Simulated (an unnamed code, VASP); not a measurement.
## CsH in two plane-wave programs

Aim: how closely do two programs agree when they are given the same cell, functional and k mesh? The cell is taken from a series of runs on this material, whose earlier steps may have relaxed, scaled, displaced or heated it; both programs get it as it stands.

Program: the unnamed code. Level of theory: plane waves, with VASP 6.6.1 beside it; LDA. Results are calculated unless marked as measured.

### 1. The starting structure

It takes space group Pm-3m (No. 221, cubic). The conventional cell has a = 3.639 Å, b = 3.639 Å, c = 3.639 Å, α = 90.00°, β = 90.00°, γ = 90.00°. Nearest to Cs lie 8 H at 3.15 Å. Nearest to H lie 8 Cs at 3.15 Å. Farther neighbours are not listed.

Structure file:

```xyz
2
Lattice="3.6386 0.0000 0.0000 0.0000 3.6386 0.0000 0.0000 0.0000 3.6386" Properties=species:S:1:pos:R:3 pbc="T T T"
Cs    0.0000    0.0000    0.0000
H     1.8193    1.8193    1.8193
```

### 2. VASP: relaxation of cell and atoms, LDA

The relaxed volume is the usual yardstick between codes: in a stiff, nearly cubic crystal its relative difference is about their pressure difference at one cell divided by the bulk modulus.

Lines of VASP's logs that name or quote its potential files are left out.

INCAR

```
SYSTEM = CsH
ALGO = Normal
EDIFF = 1E-6
EDIFFG = -0.003
ENCUT = 600
IBRION = 2
ISIF = 3
ISMEAR = -1
LASPH = .TRUE.
LCHARG = .FALSE.
LREAL = .FALSE.
LWAVE = .FALSE.
NELECT = 9.88
NELM = 60
NSW = 50
PREC = Accurate
SIGMA = 0.05
```

POSCAR

```
CsH
1.0
    3.6385985973      0.0000000000      0.0000000000
    0.0000000000      3.6385985973      0.0000000000
    0.0000000000      0.0000000000      3.6385985973
Cs H
1 1
Direct
    0.0000000000      0.0000000000      0.0000000000
    0.5000000000      0.5000000000      0.5000000000
```

KPOINTS

```
k-points
0
G
  10 10 10
  0 0 0
```

The projector-augmented-wave data sets are Cs_sv and H (LDA family, release 64).

On the command line:

```sh
$ mpirun -np 1 vasp_std > vasp.out
```

Numbers of over 12 decimals in the logs are rounded to 6 here.

Log:

```text
[banner, memory and clock lines left out]
POSCAR found type information on POSCAR CsH
 POSCAR found :  2 types and       2 ions
 LDA part: xc-table for (Slater(with rela. corr.)+CA(PZ))
 , standard interpolation
 POSCAR, INCAR and KPOINTS ok, starting setup
 FFT: planning ... GRIDC
 FFT: planning ... GRID_SOFT
 FFT: planning ... GRID
 WAVECAR not read
 entering main loop
N       E                     dE             d eps       ncg     rms          rms(c)
DAV:   1     0.459905666543E+02    0.45991E+02   -0.44972E+03  1008   0.959E+02
DAV:   2    -0.315775674437E+01   -0.49148E+02   -0.47413E+02  1388   0.141E+02
DAV:   3    -0.559319829316E+01   -0.24354E+01   -0.24165E+01  1124   0.365E+01
DAV:   4    -0.560882976810E+01   -0.15631E-01   -0.15629E-01  1532   0.323E+00
DAV:   5    -0.560884951127E+01   -0.19743E-04   -0.19743E-04  1201   0.840E-02    0.290E+00
DAV:   6    -0.516626078122E+01    0.44259E+00   -0.62248E-01  1048   0.354E+00    0.122E+00
DAV:   7    -0.506149902906E+01    0.10476E+00   -0.53028E-01  1119   0.295E+00    0.401E-01
DAV:   8    -0.506388404659E+01   -0.23850E-02   -0.25447E-02  1075   0.933E-01    0.117E-01
DAV:   9    -0.506270397064E+01    0.11801E-02   -0.44578E-03  1155   0.303E-01    0.213E-02
DAV:  10    -0.506273350341E+01   -0.29533E-04   -0.49034E-04  1183   0.126E-01    0.272E-02
DAV:  11    -0.506270913271E+01    0.24371E-04   -0.86819E-05  1163   0.410E-02    0.225E-03
DAV:  12    -0.506270954766E+01   -0.41495E-06   -0.45922E-06  1080   0.126E-02
   1 F= -.50627095E+01 E0= -.50597310E+01  d E =-.506271E+01
[...]
2 F= -.50834963E+01 E0= -.50808704E+01  d E =-.207868E-01
[...]
3 F= -.50946365E+01 E0= -.50924017E+01  d E =-.319269E-01
[...]
4 F= -.50952718E+01 E0= -.50931548E+01  d E =-.325623E-01
       N       E                     dE             d eps       ncg     rms          rms(c)
DAV:   1    -0.509551586517E+01   -0.24388E-03   -0.51663E-03  1009   0.450E-01    0.646E-02
DAV:   2    -0.509533334070E+01    0.18252E-03   -0.26112E-04  1043   0.101E-01    0.302E-02
DAV:   3    -0.509528189413E+01    0.51447E-04   -0.19132E-04  1012   0.830E-02    0.618E-03
DAV:   4    -0.509528116021E+01    0.73392E-06   -0.16241E-06   901   0.112E-02
   5 F= -.50952812E+01 E0= -.50931491E+01  d E =-.325716E-01
[... lines that VASP prints between these steps are left out, but for these:]
 ZBRENT: extrapolating
 ZBRENT: bracketing found
 ZBRENT: interpolating
 reached required accuracy - stopping structural energy minimisation
```

Parts of OUTCAR (step 2):

```text
 ion  position               nearest neighbor table
   1  0.000  0.000  0.000-
   2  0.500  0.500  0.500-

----------------------------------------------------------------------------------------

  volume of cell :      48.1729

  direct lattice vectors                    reciprocal lattice vectors
     3.638598597  0.000000000  0.000000000     0.274831085  0.000000000  0.000000000
     0.000000000  3.638598597  0.000000000     0.000000000  0.274831085  0.000000000
     0.000000000  0.000000000  3.638598597     0.000000000  0.000000000  0.274831085

 Following reciprocal coordinates:
            Coordinates               Weight
  0.000000  0.000000  0.000000      1.000000
  0.100000  0.000000  0.000000      6.000000
  0.200000  0.000000  0.000000      6.000000
  0.300000  0.000000  0.000000      6.000000
  0.400000  0.000000  0.000000      6.000000
  0.500000  0.000000  0.000000      3.000000
  0.100000  0.100000  0.000000     12.000000
  0.200000  0.100000  0.000000     24.000000
  0.300000  0.100000  0.000000     24.000000
  0.400000  0.100000  0.000000     24.000000
  0.500000  0.100000  0.000000     12.000000
  0.200000  0.200000  0.000000     12.000000
  0.300000  0.200000  0.000000     24.000000
  0.400000  0.200000  0.000000     24.000000
  0.500000  0.200000  0.000000     12.000000
  0.300000  0.300000  0.000000     12.000000
  0.400000  0.300000  0.000000     24.000000
  0.500000  0.300000  0.000000     12.000000
  0.400000  0.400000  0.000000     12.000000
  0.500000  0.400000  0.000000     12.000000
  0.500000  0.500000  0.000000      3.000000
  0.100000  0.100000  0.100000      8.000000
  0.200000  0.100000  0.100000     24.000000
  0.300000  0.100000  0.100000     24.000000
 [... further k-points ...]
   k-points           NKPTS =     56   k-points in BZ     NKDIM =     56   number of bands    NBANDS=      9
   number of dos      NEDOS =    301   number of ions     NIONS =      2
   total plane-waves  NPLWV =  27000
   dimension x,y,z NGX =    30 NGY =   30 NGZ =   30
[...]
1     -19.6838      2.00000
      2      -7.9580      2.00000
      3      -5.1570      2.00000
      4      -5.1570      2.00000
      5       1.4633      0.12363
      6       5.1152      0.00000
      7       5.7822      0.00000
      8       8.5483      0.00000
      9       8.5483      0.00000

 k-point     6 :       0.5000    0.0000    0.0000
  band No.  band energies     occupation
      1     -19.6473      2.00000
      2      -8.1596      2.00000
      3      -5.1261      2.00000
      4      -5.1261      2.00000
      5       1.7502      0.00042
      6       4.7457      0.00000
      7       5.9108      0.00000
      8       8.3130      0.00000
      9       8.3130      0.00000

 k-point     7 :       0.1000    0.1000    0.0000
  band No.  band energies     occupation
      1     -19.9403      2.00000
      2      -5.8201      2.00000
      3      -5.7012      2.00000
      4      -5.3776      2.00000
      5      -0.0822      2.00000
      6       5.1704      0.00000
      7       5.4805      0.00000
      8       9.7117      0.00000
      9      11.3983      0.00000

 k-point     8 :       0.2000    0.1000    0.0000
  band No.  band energies     occupation
      1     -19.8553      2.00000
      2      -6.5532      2.00000
      3      -5.6620      2.00000
      4      -5.3042      2.00000
      5       0.4041      2.00000
      6       5.4065      0.00000
      7       6.1389      0.00000
      8       9.0204      0.00000
      9      10.3328      0.00000

 [... further k-points ...]

------------------------ aborting loop because EDIFF is reached ----------------------------------------

  FORCE on cell =-STRESS in cart. coord.  units (eV):
  Direction    XX          YY          ZZ          XY          YZ          ZX
  --------------------------------------------------------------------------------------
  augment   -12.95238   -12.95238   -12.95238     0.00000     0.00000     0.00000
  -------------------------------------------------------------------------------------
  Total       -0.0015225     -0.0015225     -0.0015225     -0.0000000      0.0000000      0.0000000
  in kB       -0.0561709     -0.0561709     -0.0561709     -0.0000000      0.0000000      0.0000000
  external PRESSURE =      -0.0561709 kB  Pullay stress =       0.0000000 kB

 VOLUME and BASIS-vectors are now :
 -----------------------------------------------------------------------------
  energy-cutoff  :      600.00
  volume of cell :       43.43
      direct lattice vectors                 reciprocal lattice vectors
     3.514967875  0.000000000 -0.000000000     0.284497622  0.000000000  0.000000000
    -0.000000000  3.514967875  0.000000000    -0.000000000  0.284497622  0.000000000
    -0.000000000 -0.000000000  3.514967875     0.000000000 -0.000000000  0.284497622

 POSITION                                       TOTAL-FORCE (eV/Angst)
 -----------------------------------------------------------------------------------
      0.00000      0.00000      0.00000        -0.000000      0.000000      0.000000
      1.75748      1.75748      1.75748         0.000000     -0.000000      0.000000
 -----------------------------------------------------------------------------------
    total drift:                                0.000000     -0.000000     -0.000000

  FREE ENERGIE OF THE ION-ELECTRON SYSTEM (eV)
  ---------------------------------------------------
  free  energy   TOTEN  =        -5.0952811602 eV

  energy  without entropy=       -5.0910170581  energy(sigma->0) =       -5.09314911

 reached required accuracy - stopping structural energy minimisation

[... 16 further parts left out ...]
```

CONTCAR:

```
CsH
   1.00000000000000
     3.5149678745475854    0.0000000000000000   -0.0000000000000000
    -0.0000000000000000    3.5149678745475854    0.0000000000000000
    -0.0000000000000000   -0.0000000000000000    3.5149678745475854
  Cs              H
     1     1
Direct
     0.0000000000000000    0.0000000000000000    0.0000000000000000
     0.5000000000000000    0.5000000000000000    0.5000000000000000
```

The cell is charged against a uniform background.

### 3. The unnamed code: relaxation of cell and atoms, LDA

The unnamed code runs on its default PAW (the set named soft_2) files.

The same cell, functional (in two slightly different forms), mesh and smearing now go to the unnamed code, which takes its cutoff from its data sets.

input.yaml

```yaml
crystal:
  lattice:
    - [3.6385985973, 0.0, 0.0]
    - [0.0, 3.6385985973, 0.0]
    - [0.0, 0.0, 3.6385985973]
  atoms:
    - { symbol: Cs, position: [0.0, 0.0, 0.0] }
    - { symbol: H, position: [0.5, 0.5, 0.5] }
total_charge: 0.12
kpoints:
  mp_grid: { grid: [10, 10, 10] }
hamiltonian:
  xc: lda
scf:
  occupations: { method: fermi_dirac, width: 0.05 }
  n_extra_bands: 8
output:
  forces: true
  stress: true
  eigenvalues: true
relax:
  adjacent_minimum: "off"
  f_tol: 0.003
  max_steps: 30
  cell: { stress_tol: 0.03 }
```

On the command line:

```sh
$ dft run input.yaml --threads 4 --pin off --max-ram 8192MiB --backend cpu --events-out ev --progress --plain --runs-dir out
```

Log:

```text
The last accepted step is kept in <dir> (removed where the run ends without a failure and the disk answers)
scf.n_extra_bands = 8 over 5 filled bands (N_el = 9.9): the run solves 13 bands
Engine: dft, aarch64-unknown-linux-gnu
Pseudopotentials: kind: paw
Pseudopotential: Cs, paw, valence charge 9, recommended cutoff 420 eV (normal), Cs.paw
Pseudopotential: H, paw, valence charge 1, recommended cutoff 420 eV (normal), H.paw
Functional definition: SPW92
  exchange = slater_x
  correlation = pw_c
Crystal: 2 atoms, lattice volume = 48.173 Å³
Basis set: ecut = 420 eV, 925 PW (Γ)
Bands: 13, of which v1, the nominal top of the filled ones, is band 5 counted from 1 (4 counted from 0)
Symmetry: 48 space group operations
Space group: Pm-3m (ITA 221), of the structure as read, at distance tolerance 3.6e-5 Å
k-points: 56 of 1000
Non-local potential: Cs, projectors of the file, l = 0: 3, l = 1: 2, l = 2: 2, l = 3: 2
Non-local potential: H, projectors of the file, l = 0: 2, l = 1: 1
PAW form: soft (Blöchl's): semilocal exchange-correlation on the pseudo side does not see the compensation charge
PAW frozen core: Cs, regenerated for the run's functional, and the local potential with it (the file was generated under x = pbe(κ = 0.804, μ = 0.219515), c = pbe(β = 0.066725))
PAW one-centre angular grid: Cs, 194 points (default); XC on 64 Gauss nodes
PAW one-centre angular grid: H, 110 points (default); XC on 64 Gauss nodes
Initial density: superposition of atomic densities (neutral atoms scaled as one to the charged cell's electrons: chi_scale 0, normalization atom), corrected by the library's trained network
Initial wavefunctions: pseudopotential atomic-orbital guess
Functional: x = slater, c = lda
SCF iter   1: F=—  HF=-5521.645733 eV  |F-HF|=—  |Δ(HF+E_count)|=         —  Δρ=1.56e-2  dr2=1.99e-1  ethr=1.77e-3  ⟨swp⟩=6.6  Hψ=5514  notcnv=0  defer=28
preconditioner: auto → none  [metal: Δε(μ)=0.059 eV  Ē_g=14.392 eV  σ=0.050 eV  W_gap=0.28  n_scr=6 (ndim 8)  ℏωp=15.0 eV  f_vac=0.000  D(μ)=0.73/eV (n_scr^D=0)  sad-step TF]
SCF iter   2: F=—  HF=-5521.588399 eV  |F-HF|=—  |Δ(HF+E_count)|=   5.73e-2  Δρ=7.60e-3  dr2=6.22e-2  ethr=1.77e-3  ⟨swp⟩=1.9  Hψ=1277  notcnv=0  defer=132
SCF iter   3: F=—  HF=-5521.562577 eV  |F-HF|=—  |Δ(HF+E_count)|=   2.58e-2  Δρ=1.84e-3  dr2=1.02e-3  ethr=6.30e-4  ⟨swp⟩=2.5  Hψ=1011  notcnv=0  defer=149
SCF iter   4: F=—  HF=-5521.562517 eV  |F-HF|=—  |Δ(HF+E_count)|=   5.98e-5  Δρ=4.91e-4  dr2=1.46e-4  ethr=1.03e-5  ⟨swp⟩=2.4  Hψ=1380  notcnv=0  defer=143
SCF iter   5: F=—  HF=-5521.562447 eV  |F-HF|=—  |Δ(HF+E_count)|=   6.99e-5  Δρ=9.79e-5  dr2=5.42e-6  ethr=1.48e-6  ⟨swp⟩=2.4  Hψ=842  notcnv=0  defer=143
SCF iter   6: F=—  HF=-5521.562445 eV  |F-HF|=—  |Δ(HF+E_count)|=   2.68e-6  Δρ=6.76e-6  dr2=1.20e-8  ethr=1.01e-9  ⟨swp⟩=9.3  Hψ=5034  notcnv=0
SCF iter   7: F=-5521.562445 eV  HF=-5521.562445 eV  |F-HF|=2.55e-11  |Δ(HF+E_count)|=   4.53e-9  Δρ=4.53e-7  dr2=5.42e-11  ethr=1.21e-10  ⟨swp⟩=2.1  Hψ=1882  notcnv=0
SCF 1 converged in 7 iterations: F = -5521.562445 eV  dr2 = 5.42e-11
  greatest PAW one-centre occupation: 0.928 electrons in one spin orbital (limit 2), on the Cs atom at site 0 (counted from 0), in its partial waves of l = 0
relax step   1: F+E_penalty+E_count = -5521.56244457 eV  Δ(F+E_penalty+E_count) = +0.000e0 eV  max|allowed force component| = 1.101e-30 eV/Å  Δτ_max = 0.0000 Å  P = +1.648 GPa  Ω = 48.173 Å³  (7 SCF iters, dr2 threshold 1.00e-7 eV, accepted)
[...]
relax step   2: F+E_penalty+E_count = -5521.48933747 eV  Δ(F+E_penalty+E_count) = +7.311e-2 eV  max|allowed force component| = 9.039e-32 eV/Å  Δτ_max = 0.0000 Å  P = +0.610 GPa  Ω = 51.074 Å³  energy of the carried Pulay correction = -5.236e-4 eV  (4 SCF iters, dr2 threshold 2.00e-7 eV, accepted)
[...]
relax step   3: F+E_penalty+E_count = -5521.43853818 eV  Δ(F+E_penalty+E_count) = +5.080e-2 eV  max|allowed force component| = 5.259e-31 eV/Å  Δτ_max = 0.0000 Å  P = +0.081 GPa  Ω = 52.948 Å³  energy of the carried Pulay correction = -8.459e-4 eV  (4 SCF iters, dr2 threshold 2.00e-7 eV, accepted)
[...]
relax step   4: F+E_penalty+E_count = -5521.43023915 eV  Δ(F+E_penalty+E_count) = +8.299e-3 eV  max|allowed force component| = 1.726e-31 eV/Å  Δτ_max = 0.0000 Å  P = -0.003 GPa  Ω = 53.247 Å³  energy of the carried Pulay correction = -8.963e-4 eV  (4 SCF iters, dr2 threshold 1.64e-8 eV, accepted)
[...]
relax step   5: F+E_penalty+E_count = -5521.43144824 eV  Δ(F+E_penalty+E_count) = -1.209e-3 eV  max|allowed force component| = 3.123e-31 eV/Å  Δτ_max = 0.0000 Å  P = +0.019 GPa  Ω = 53.247 Å³  stress off target by 1.89e-2 GPa  SCF on the basis re-selected at this cell (its energy is not comparable with the rows above)  (5 SCF iters)
basis re-selected at this cell: Δ(F+E_penalty+E_count) = -1.209e-3 eV, ΔP = +0.022 GPa vs the last step (what re-selecting the basis moved, of the pressure what is left beyond the Pulay correction that the steps carried, after the strain that the cell walked since its last selection, with what the two solves' SCF thresholds leave and, on support functions, any second-order correction that the steps lacked; it is no measure of the basis error at this ecutwfc). The dense FFT grid was sized anew with the basis: this SCF ran on 27×27×27 points, the steps before it on 25×25×25, so part of this shift can come from that change (see relax.cell in the input reference). [rest of the remark cut]
SCF converged after 5 iterations
Free energy (F): -5521.431448 eV
Harris-Foulkes:  -5521.431448 eV  (|F-HF|=2.73e-12)
Internal energy: -5521.424315 eV  (E = F + TS)
E sigma→0 (E₀):  -5521.427882 eV
Entropy (-TS):   -0.007133 eV (-3.567 meV/atom)
Fermi energy:    3.983084 eV
--- Per-component energies (eV) ---
  E_band       = -50.046771
  E_kinetic    = 153.901814
  E_local      = -227.914195  (includes V_loc(G=0)·N_el)
  E_nonlocal   = 33.620035
  E_hartree    = 75.360403
  E_xc         = -180.587077
  E_vxc        = -136.799371  (∫ρ·V_xc dr)
  E_paw        = -4903.195929  (= ΣΔE_a)
  E_vpaw       = -23.574900  (= ΣTr[D̂ρ^β])
  E_aug_tail   = -0.000954  (compensation charges beyond the density's cutoff)
  E_ewald      = -472.878968
  E_core_change = 0.270556  (= ΣΔE_core)
  E_smearing   = -0.007133  (= −TS)
  E_closure    = 0.000000  (closes the sum)
  E_deformation_potential = 1.471549  (in the stress; not in F)
  Σ components = -5521.431448   (vs F -5521.431448, Δ=0.00e0)
--- Forces (eV/Å), atoms counted from 1 ---
  atom   1  Cs     0.00000000    -0.00000000     0.00000000
  atom   2  H      0.00000000    -0.00000000     0.00000000
  max |Σ_I F_I| component: 9.53e-31 eV/Å
--- Stress (GPa, compression-positive) ---
        0.018914       0.000000      -0.000000
        0.000000       0.018914       0.000000
       -0.000000       0.000000       0.018914
  P = ⅓ Tr σ = 0.0189 GPa (0.189 kbar)
--- Band table (eV; the first three rows and the last of 56) ---
  k-point 0: bands = [... 1 lower, -3.1473, -3.1473, -3.1473, 2.3400, 7.7534, 7.7534, 11.8162, 14.3084, ... 4 higher]
  k-point 1: bands = [... 1 lower, -3.3574, -3.1305, -3.1305, 2.5160, 7.8162, 7.9853, 11.4505, 13.2250, ... 4 higher]
  k-point 2: bands = [... 1 lower, -3.8481, -3.0860, -3.0860, 2.9457, 7.9936, 8.3241, 11.1462, 12.1735, ... 4 higher]
  k-point 55: bands = [... 1 lower, -4.2512, -4.2512, -4.2512, 4.3790, 7.0744, 7.0744, 7.0744, 15.7874, ... 4 higher]
--- Relaxed structure (4 steps of the walk, 4 accepted, 1 SCFs on fresh bases) ---
  F+E_penalty+E_count = -5521.43144824 eV   max|allowed force component| = 3.123e-31 eV/Å   (the final SCF, on the basis selected at the relaxed cell)
  cell:  # Å, volume = 53.2474 Å³
    - [3.762120, 0, 0]
    - [0, 3.762120, 0]
    - [0, 0, 3.762120]
  atoms:
    - { symbol: Cs, position: [0, 0, 0] }
    - { symbol: H, position: [0.5, 0.5, 0.5] }
```

Wall time 2.9 s (4 threads of Arm Neoverse V2, shared host); peak memory 0.34 GiB.

### 4. Differences

Known differences besides the potentials themselves: the two LDA forms differ slightly; the cutoff is 420 eV in the unnamed code and 600 eV in VASP; VASP's log shows a relativistic correction to its local exchange, the unnamed code's none; the unnamed code adds a Pulay correction to the stress that steers its cell, VASP none. Total energies have different zeros and are not compared.

Both answers:

```tsv
quantity	unnamed code	VASP	difference
volume (Å³)	53.25	43.43	+22.61 %
edge a after relaxation, in the typed setting (Å)	3.762	3.515	+7.03 %
```

The cell carries a charge of +0.12 e against a uniform background, so its pressure also hangs on how the neutralising background is counted, and in a defect's cell a gap may be the spacing between its levels.

### 5. Results

* difference in volume (relaxation of cell and atoms, LDA): 23 %

In words: The difference in volume is 23 % (relaxation of cell and atoms, LDA), beyond the 1.2 % picked in this series as the mark of a large difference, as far as the stopping tolerances let one tell. The two walks of the relaxation of cell and atoms, LDA pair probably ended in different structures or states, so their differences don't measure the programs' agreement. What causes the difference of the relaxation of cell and atoms, LDA pair stays open here. How closely two codes agree says nothing of how well the functional describes the real material.

[Lines on the potential files, build, host, timing and source positions are cut from VASP's logs without a mark.]

[Logs are printed without paths, hosts, clocks, repeated set-up lines and the standing remarks that a program may print on its own settings, such as how far it seeks lower states.]

[Hosts, paths, dates, database ids (printed as entryN), source tags and the programs' standing remarks are cut or masked in the printed files.]

[VASP runs that did not converge can be left out without a line of their own.]
